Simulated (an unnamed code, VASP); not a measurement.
# TiS2: VASP beside the unnamed code, part 2 of 2

Aim: how closely do two programs agree when they are given the same cell, functional and k mesh? The cell is taken from a series of runs on this material, whose earlier steps may have relaxed, scaled, displaced or heated it; both programs get it as it stands.

VASP 6.6.1 and the unnamed code.

So far: Set-up; the unnamed code: zone-centre phonons, PBE with D3(BJ).

### Step 3. VASP: zone-centre phonons, PBE with D3(BJ)

Level of this step: PBE with D3(BJ), no spin polarisation; plane waves and PAW (S, Ti_sv) (VASP).

The same cell, functional, mesh and smearing now go to VASP, with its own data sets.

Lines of VASP's logs that name or quote its potential files are left out.

Contents of INCAR:

```
SYSTEM = TiS2
PREC = Accurate
ENCUT = 500
EDIFF = 1E-08
NELM = 120
ISMEAR = 1
SIGMA = 0.2
LREAL = .FALSE.
ALGO = Normal
GGA = PE
IVDW = 12
NBANDS = 18
LASPH = .TRUE.
LORBIT = 11
LWAVE = .FALSE.
LCHARG = .FALSE.
ISIF = 2
IBRION = 6
NFREE = 2
POTIM = 0.015
NSW = 1
GGA_COMPAT = .FALSE.
KPAR = 2
```

Contents of POSCAR:

```
TiS2
1.0
    3.3811256178      0.0000000000      0.0000000000
   -1.6905628089      2.9281406785      0.0000000000
    0.0000000000      0.0000000000      5.6743993338
S Ti
2 1
Direct
    0.3333333333      0.6666666667      0.2511275137
    0.6666666667      0.3333333333      0.7488724863
    0.0000000000      0.0000000000      0.0000000000
```

Contents of KPOINTS:

```
Automatic mesh
0
Gamma
15 15 8
0 0 0
```

The projector-augmented-wave data sets are S and Ti_sv (PBE family, release 64).

The run is started by

```bash
mpirun -np 2 vasp_std
```

Numbers of over 12 decimals in the logs are rounded to 6 here.

The program printed:

```text
[banner, memory and clock lines left out]
running    2 mpi-ranks, on    1 nodes
 distrk:  each k-point on    1 cores,    2 groups
 distr:  one band on    1 cores,    1 groups

 POSCAR found type information on POSCAR S Ti
 POSCAR found :  2 types and       3 ions
 LDA part: xc-table for (Slater+PW92), standard interpolation
 POSCAR, INCAR and KPOINTS ok, starting setup
 FFT: planning ... GRIDC
 FFT: planning ... GRID_SOFT
 FFT: planning ... GRID
 WAVECAR not read
 entering main loop
       N       E                     dE             d eps       ncg     rms          rms(c)
DAV:   1     0.206769491081E+03    0.20677E+03   -0.11490E+04  6912   0.131E+03
DAV:   2    -0.218891609262E+01   -0.20896E+03   -0.20321E+03  7324   0.344E+02
DAV:   3    -0.228428148464E+02   -0.20654E+02   -0.20107E+02  9942   0.102E+02
DAV:   4    -0.236038808422E+02   -0.76107E+00   -0.76007E+00  9104   0.186E+01
DAV:   5    -0.236299608845E+02   -0.26080E-01   -0.26074E-01 10164   0.321E+00    0.147E+01
DAV:   6    -0.209988111050E+02    0.26311E+01   -0.30361E+01  8286   0.467E+01    0.109E+01
DAV:   7    -0.202001140935E+02    0.79870E+00   -0.16584E+01  8594   0.306E+01    0.609E+00
DAV:   8    -0.199771945171E+02    0.22292E+00   -0.30588E+00  7904   0.144E+01    0.277E+00
DAV:   9    -0.199179226767E+02    0.59272E-01   -0.41571E-01  8268   0.516E+00    0.687E-01
DAV:  10    -0.199178794718E+02    0.43205E-04   -0.22205E-02  8038   0.124E+00    0.397E-01
DAV:  11    -0.199202198870E+02   -0.23404E-02   -0.15636E-02 10352   0.927E-01    0.407E-01
DAV:  12    -0.199179368326E+02    0.22831E-02   -0.99618E-03  9528   0.722E-01    0.853E-02
DAV:  13    -0.199180047517E+02   -0.67919E-04   -0.24472E-04  7706   0.122E-01    0.713E-02
DAV:  14    -0.199179561188E+02    0.48633E-04   -0.19090E-04 10102   0.992E-02    0.122E-02
DAV:  15    -0.199179569781E+02   -0.85935E-06   -0.51256E-06  7630   0.181E-02    0.102E-02
DAV:  16    -0.199179557885E+02    0.11897E-05   -0.75409E-06  8790   0.185E-02    0.221E-03
DAV:  17    -0.199179558548E+02   -0.66380E-07   -0.43207E-07  8190   0.541E-03    0.168E-03
DAV:  18    -0.199179558516E+02    0.32019E-08   -0.58122E-08  7794   0.222E-03
   1 F= -.21096126E+02 E0= -.21096885E+02  d E =0.227717E-02
[... from here on, the cycles between the ionic steps are left out ...]
   2 F= -.21095678E+02 E0= -.21096436E+02  d E =0.227440E-02
   3 F= -.21095678E+02 E0= -.21096436E+02  d E =0.227442E-02
   4 F= -.21095075E+02 E0= -.21095819E+02  d E =0.223204E-02
   5 F= -.21094927E+02 E0= -.21095700E+02  d E =0.231969E-02
   6 F= -.21095861E+02 E0= -.21096618E+02  d E =0.227076E-02
   7 F= -.21095861E+02 E0= -.21096618E+02  d E =0.227076E-02
   8 F= -.21094572E+02 E0= -.21095334E+02  d E =0.228678E-02
 Finite differences progress:
  Degree of freedom:   4/  4
  Displacement:        1/  2
  Total:               7/  8
 bond charge predicted
       N       E                     dE             d eps       ncg     rms          rms(c)
DAV:   1    -0.198885739833E+02    0.27824E-01   -0.24497E+00  8770   0.366E+01    0.430E-01
DAV:   2    -0.199160335739E+02   -0.27460E-01   -0.30546E-01  6920   0.465E+00    0.224E-01
DAV:   3    -0.199164243248E+02   -0.39075E-03   -0.63467E-03  9086   0.716E-01    0.133E-01
DAV:   4    -0.199164010064E+02    0.23318E-04   -0.14763E-03  8742   0.312E-01    0.852E-02
DAV:   5    -0.199163921144E+02    0.88920E-05   -0.33207E-04  8672   0.152E-01    0.321E-02
DAV:   6    -0.199163978727E+02   -0.57583E-05   -0.22321E-05  8558   0.404E-02    0.219E-02
DAV:   7    -0.199163983010E+02   -0.42827E-06   -0.30516E-06  8086   0.133E-02    0.842E-03
DAV:   8    -0.199163984601E+02   -0.15907E-06   -0.10927E-06  8212   0.786E-03    0.187E-03
DAV:   9    -0.199163984472E+02    0.12910E-07   -0.17125E-07  7940   0.321E-03    0.207E-03
DAV:  10    -0.199163984462E+02    0.99772E-09   -0.93593E-09  4506   0.684E-04
   9 F= -.21094571E+02 E0= -.21095334E+02  d E =0.228678E-02
 Finite differences progress:
  Degree of freedom:   4/  4
  Displacement:        2/  2
  Total:               8/  8
```

Parts of OUTCAR (step 3):

```text
ion  position               nearest neighbor table
   1  0.333  0.667  0.251-   3 2.42   3 2.42   3 2.42
   2  0.667  0.333  0.749-   3 2.42   3 2.42   3 2.42
   3  0.000  0.000  0.000-   1 2.42   2 2.42   2 2.42   1 2.42   2 2.42   1 2.42

  LATTYP: Found a hexagonal cell.
 ALAT       =     3.3811256178
 C/A-ratio  =     1.6782574726

 Subroutine GETGRP returns: Found 12 space group operations
 (whereof 12 operations were pure point group operations)

The static configuration has the point symmetry D_3d.

 Found    192 irreducible k-points:

   k-points           NKPTS =    192   k-points in BZ     NKDIM =    192   number of bands    NBANDS=     18

   dimension x,y,z NGX =    28 NGY =   28 NGZ =   42
   dimension x,y,z NGXF=    56 NGYF=   56 NGZF=   84

   ENCUT  =  500.0 eV  36.75 Ry    6.06 a.u.   6.16  6.16 10.35*2*pi/ulx,y,z

   NELECT =      24.0000    total number of electrons

 k-points in reciprocal lattice and weights: Automatic mesh
   0.00000000  0.00000000  0.00000000       0.001
   0.06666667 -0.00000000  0.00000000       0.003
   0.13333333  0.00000000  0.00000000       0.003
   0.20000000 -0.00000000  0.00000000       0.003
   0.26666667  0.00000000  0.00000000       0.003
   0.33333333  0.00000000  0.00000000       0.003
   0.40000000  0.00000000  0.00000000       0.003
   0.46666667 -0.00000000  0.00000000       0.003
   0.06666667  0.06666667  0.00000000       0.003
[...]
0.33333333  0.26666667  0.50000000       0.007
   0.33333333  0.33333333  0.50000000       0.001

 Edisp (eV)   -1.17817

 average (electrostatic) potential at core
       1 -85.4879       2 -85.5393       3 -76.0482

 E-fermi :   5.6605

 k-point     1 :       0.0000    0.0000    0.0000
  band No.  band energies     occupation
    ...
      6      -6.4613      2.00000
      7       0.2099      2.00000
      8       2.9014      2.00000
      9       2.9014      2.00000
     10       5.6341      1.22114
     11       5.7966      0.09441
     12       5.7966      0.09441
     13       6.1830     -0.00138
     14       6.1830     -0.00138
     15       6.5603     -0.00000
    ...

 k-point     2 :       0.0667   -0.0000    0.0000
  band No.  band energies     occupation
    ...
      8       2.7944      2.00000
      9       2.9206      2.00000
     10       5.2704      2.01869
     11       5.4786      2.02600
     12       5.6395      1.17668
     13       6.3225     -0.00003
     14       6.4796     -0.00000
     15       6.6789     -0.00000
     16       9.0461     -0.00000
     17       9.1479     -0.00000
    ...

 k-point     3 :       0.1333    0.0000    0.0000
  band No.  band energies     occupation
    ...
      8       2.5323      2.00000
      9       2.9714      2.00000
     10       4.3805      2.00000
     11       5.0504      2.00014
     12       5.5520      1.78520
     13       6.2900     -0.00008
     14       6.8335     -0.00000
     15       6.9217     -0.00000
     16       8.9013     -0.00000
     17       9.1131     -0.00000
    ...

 Edisp (eV)   -1.17817

  Total      -0.46555    -0.46555    -0.44133     0.00000     0.00000     0.00000
  in kB     -13.27713   -13.27713   -12.58632     0.00000     0.00000     0.00000
  external pressure =      -13.05 kB  Pullay stress =        0.00 kB

  energy-cutoff  :      500.00
  volume of cell :       56.18
      direct lattice vectors                 reciprocal lattice vectors
     3.381125618  0.000000000  0.000000000     0.295759493  0.170756823  0.000000000
    -1.690562809  2.928140679  0.000000000     0.000000000  0.341513646  0.000000000
     0.000000000  0.000000000  5.674399334     0.000000000  0.000000000  0.176230107

 POSITION                                       TOTAL-FORCE (eV/Angst)
 -----------------------------------------------------------------------------------
     -0.00000      1.95209      1.42500         0.000000     -0.000000     -0.098020
      1.69056      0.97605      4.24940         0.000000      0.000000     -0.109172
      0.00000      0.00000     -0.01500        -0.000000      0.000000      0.207191
 -----------------------------------------------------------------------------------
    total drift:                                0.000001     -0.000000      0.000551

  FREE ENERGIE OF THE ION-ELECTRON SYSTEM (eV)
  ---------------------------------------------------
  free  energy   TOTEN  =       -21.0945714987 eV

  energy  without entropy=      -21.0968582761  energy(sigma->0) =      -21.09533376

 Eigenvectors and eigenvalues of the dynamical matrix
 ----------------------------------------------------

   1 f  =   11.092605 THz    69.696896 2PiTHz  370.009492 cm-1    45.875310 meV
             X         Y         Z           dx          dy          dz
     -0.000000  1.952094  1.424998     0.000000    0.000000   -0.462067
      1.690563  0.976047  4.249402     0.000000    0.000000   -0.462067
      0.000000  0.000000  0.000000    -0.000000   -0.000000    0.756960

   2 f  =   10.001387 THz    62.840569 2PiTHz  333.610369 cm-1    41.362396 meV
             X         Y         Z           dx          dy          dz
     -0.000000  1.952094  1.424998     0.000000    0.000000   -0.707107
      1.690563  0.976047  4.249402     0.000000   -0.000000    0.707107
      0.000000  0.000000  0.000000    -0.000000   -0.000000    0.000000

   3 f  =    7.189415 THz    45.172429 2PiTHz  239.813081 cm-1    29.733019 meV
             X         Y         Z           dx          dy          dz
     -0.000000  1.952094  1.424998    -0.000002    0.707107    0.000000
      1.690563  0.976047  4.249402     0.000002   -0.707107   -0.000000
      0.000000  0.000000  0.000000     0.000000   -0.000000   -0.000000

   4 f  =    7.189415 THz    45.172429 2PiTHz  239.813081 cm-1    29.733019 meV
             X         Y         Z           dx          dy          dz
     -0.000000  1.952094  1.424998     0.707107    0.000002    0.000000
      1.690563  0.976047  4.249402    -0.707107   -0.000002   -0.000000
      0.000000  0.000000  0.000000     0.000000   -0.000000   -0.000000

   5 f  =    4.585605 THz    28.812208 2PiTHz  152.959331 cm-1    18.964531 meV
             X         Y         Z           dx          dy          dz
     -0.000000  1.952094  1.424998     0.000001    0.462812   -0.000000
      1.690563  0.976047  4.249402     0.000001    0.462812   -0.000000
      0.000000  0.000000  0.000000    -0.000002   -0.756048   -0.000000

   6 f  =    4.585605 THz    28.812208 2PiTHz  152.959331 cm-1    18.964531 meV
             X         Y         Z           dx          dy          dz
     -0.000000  1.952094  1.424998    -0.462812    0.000001   -0.000000
      1.690563  0.976047  4.249402    -0.462812    0.000001    0.000000
      0.000000  0.000000  0.000000     0.756048   -0.000002   -0.000000

   7 f/i=    0.004340 THz     0.027268 2PiTHz    0.144763 cm-1     0.017948 meV
             X         Y         Z           dx          dy          dz
     -0.000000  1.952094  1.424998     0.534075   -0.023851   -0.000000
      1.690563  0.976047  4.249402     0.534075   -0.023851   -0.000000
      0.000000  0.000000  0.000000     0.653864   -0.029201   -0.000000

   8 f/i=    0.004340 THz     0.027268 2PiTHz    0.144763 cm-1     0.017948 meV
             X         Y         Z           dx          dy          dz
     -0.000000  1.952094  1.424998    -0.023851   -0.534075   -0.000000
      1.690563  0.976047  4.249402    -0.023851   -0.534075   -0.000000
      0.000000  0.000000  0.000000    -0.029201   -0.653864   -0.000000

   9 f/i=    0.004964 THz     0.031189 2PiTHz    0.165576 cm-1     0.020529 meV
             X         Y         Z           dx          dy          dz
     -0.000000  1.952094  1.424998    -0.000000   -0.000000    0.535252
      1.690563  0.976047  4.249402    -0.000000   -0.000000    0.535252
      0.000000  0.000000  0.000000    -0.000000   -0.000000    0.653461

 ELASTIC MODULI CONTR FROM IONIC RELAXATION (kBar)
 Direction    XX          YY          ZZ          XY          YZ          ZX
 --------------------------------------------------------------------------------
 XX        -380.9104   -276.3835   -630.1684     -0.0000    190.2777      0.0000
 YY        -276.3835   -380.9104   -630.1684      0.0000   -190.2777     -0.0000
 ZZ        -630.1684   -630.1684  -1208.3248      0.0000     -0.0000     -0.0000
 XY          -0.0000      0.0000      0.0000    -52.2635      0.0000    190.2776
 YZ         190.2777   -190.2777     -0.0000      0.0000   -692.7516     -0.0000
 ZX           0.0000     -0.0000     -0.0000    190.2776     -0.0000   -692.7509
 --------------------------------------------------------------------------------

 total charge
# of ion       s       p       d       tot
------------------------------------------
    1        1.357   2.377   0.000   3.734
    2        1.357   2.377   0.000   3.734
    3        2.190   6.197   1.814  10.201
--------------------------------------------------
tot          4.904  10.951   1.814  17.669

[... 3 further parts left out ...]
```

This run has no spin polarisation, so a moment on Ti, if there is one, isn't seen.

Levels, forces or a CONTCAR printed for this step are those of its last displaced cell, not of the structure at rest.

### Step 4. Differences

Known differences besides the potentials themselves: the cutoff is 420 eV in the unnamed code and 500 eV in VASP; the unnamed code takes the dispersion share of the force constants at frozen C6 weights, VASP differentiates the full forces; VASP uses finite displacements, the unnamed code perturbation theory. Total energies have different zeros and are not compared.

Compared:

```
                  quantity  unnamed  VASP  difference
optical mode 1 to 2 (cm⁻¹)   152.2  153.0     -0.50 %
optical mode 3 to 4 (cm⁻¹)   239.6  239.8     -0.09 %
     optical mode 5 (cm⁻¹)   333.6  333.6     +0.00 %
     optical mode 6 (cm⁻¹)   368.6  370.0     -0.38 %
```

Modes are paired by rising frequency, not by their patterns, so a pair may set unlike modes beside each other; they are those without the splitting of longitudinal modes.

### Step 5. Outcome

| Item | Value |
| --- | --- |
| r.m.s. difference of the optical zone-centre modes, each program's sorted by frequency (zone-centre phonons, PBE with D3(BJ)) | 0.73 cm⁻¹ |
| difference in optical mode 1 to 2 (zone-centre phonons, PBE with D3(BJ)) | -0.5 % |

What this shows: The r.m.s. difference of the optical zone-centre modes, each program's sorted by frequency is 0.73 cm⁻¹ (zone-centre phonons, PBE with D3(BJ)). Among the rows given in per cent, the largest difference of the zone-centre phonons, PBE with D3(BJ) pair is in optical mode 1 to 2, -0.5 %. Such differences can come from data sets, numerical settings and the points named under the comparisons, not from the functional's error against experiment.

[Lines on the potential files, build, host, timing and source positions are cut from VASP's logs without a mark.]

[Logs are printed without paths, hosts, clocks, repeated set-up lines and the standing remarks that a program may print on its own settings, such as how far it seeks lower states.]

[Hosts, paths, dates, database ids (printed as entryN), source tags and the programs' standing remarks are cut or masked in the printed files.]

[VASP runs that did not converge can be left out without a line of their own.]
